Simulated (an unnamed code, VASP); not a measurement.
Given: the input of a run of VASP 6.6.1 on K2CuBr2F2.

Contents of INCAR:

```
  ALGO = Normal
  EDIFF = 1E-7
  ENCUT = 520
  GGA = PE
  ISIF = 2
  ISMEAR = -1
  LASPH = T
  LCHARG = T
  LELF = T
  LREAL = F
  LVHAR = T
  LWAVE = F
  NBANDS = 38
  NELM = 60
  PREC = Accurate
  SIGMA = 0.05
```

Contents of KPOINTS:

```
k-points
0
Gamma
  5 5 4
```

File POSCAR:

```
K2CuBr2F2
1.0
    5.0293070000      0.0000000000      0.0000000000
    0.0000000000      5.0293070000      0.0000000000
    0.0000000000      0.0000000000      6.6348630000
Br Cu K F
2 1 2 2
Direct
    0.5012890000      0.0132910000     -0.0067450000
   -0.0042340000      0.5128210000      0.0038740000
    0.0023620000      0.0012080000      0.0047110000
    0.4928900000      0.0068110000      0.5016320000
   -0.0079600000      0.5071560000      0.4983830000
    0.4923310000      0.5070640000      0.5047640000
   -0.0008190000     -0.0029970000      0.4906150000
```

Potentials or basis: VASP PAW PBE potentials, release 64 (Br, Cu, K_sv, F).

The run is started by

```console
$ cat potpaw_PBE.64/Br/POTCAR potpaw_PBE.64/Cu/POTCAR potpaw_PBE.64/K_sv/POTCAR potpaw_PBE.64/F/POTCAR > POTCAR
$ mpirun -np 1 vasp_std > vasp.out
```

**Question.** Set up the same calculation for the unnamed code. Potentials there: unnamed-code PAW.

**Answer.** As run (the cutoff follows the program's own potentials):

Contents of input.yaml:

```yaml
crystal:
  lattice:
    - [5.029307, 0.0, 0.0]
    - [0.0, 5.029307, 0.0]
    - [0.0, 0.0, 6.634863]
  atoms:
    - { symbol: Br, position: [0.501289, 0.013291, -0.006745] }
    - { symbol: Br, position: [-0.004234, 0.512821, 0.003874] }
    - { symbol: Cu, position: [0.002362, 0.001208, 0.004711] }
    - { symbol: K, position: [0.49289, 0.006811, 0.501632] }
    - { symbol: K, position: [-0.00796, 0.507156, 0.498383] }
    - { symbol: F, position: [0.492331, 0.507064, 0.504764] }
    - { symbol: F, position: [-0.000819, -0.002997, 0.490615] }
hamiltonian:
  xc: pbe
  pseudopotentials: { kind: paw }
kpoints:
  mp_grid: { grid: [5, 5, 4] }
scf:
  occupations: { method: fermi_dirac, width: 0.05 }
output:
  forces: true
  stress: true
  eigenvalues: true
```

Potentials or basis: unnamed-code PAW.

The run is started by

```sh
$ dft run input.yaml --threads 4 --pin off --max-ram 10240MiB --backend cpu --events-out ev --progress --plain --runs-dir out
```

Both were run:

|  | VASP | unnamed code | unnamed code less VASP |
| --- | --- | --- | --- |
| gap on the k mesh at the Fermi level (eV) | none | none | - |
| pressure (GPa) | 1.1 | 1.0 | -0.08 |
| largest component of the traceless stress (GPa) | 0.43 | 0.56 | +0.130 |
| rms of the force components (eV/Å) | 0.099 | 0.096 | -0.0032 |

Atom by atom the forces differ by 0.003 eV/Å (rms over components). A gap of «none» marks a metal or a gap that the smearing closes. The two sets of potentials don't hold the same shells in valence.

Caveats: an odd number of electrons without spin polarisation forces a metal; a magnetic or distorted state may lie lower; the run has no spin polarisation; semilocal functionals often make such compounds metallic where correlation or magnetic order opens a gap, which also shifts bond lengths.

Cost of the runs:

|  | VASP | unnamed code |
| --- | --- | --- |
| wall time | not given | 5.5 s |
| run on | 1 core | 4 threads |
| processor | AMD EPYC 7R43 (Zen 3) | Intel Xeon Platinum 8488C (Sapphire Rapids) |
| launch command | `mpirun -np 1 vasp_std > vasp.out` | `dft run input.yaml --threads 4 --pin off --max-ram 10240MiB --backend cpu --events-out ev --progress --plain --runs-dir out` |

Each time is that of a single run on a host shared with other jobs, which can slow it. A time includes anything else that the run computed. The unnamed code was a development build. These times show the scale of the cost.
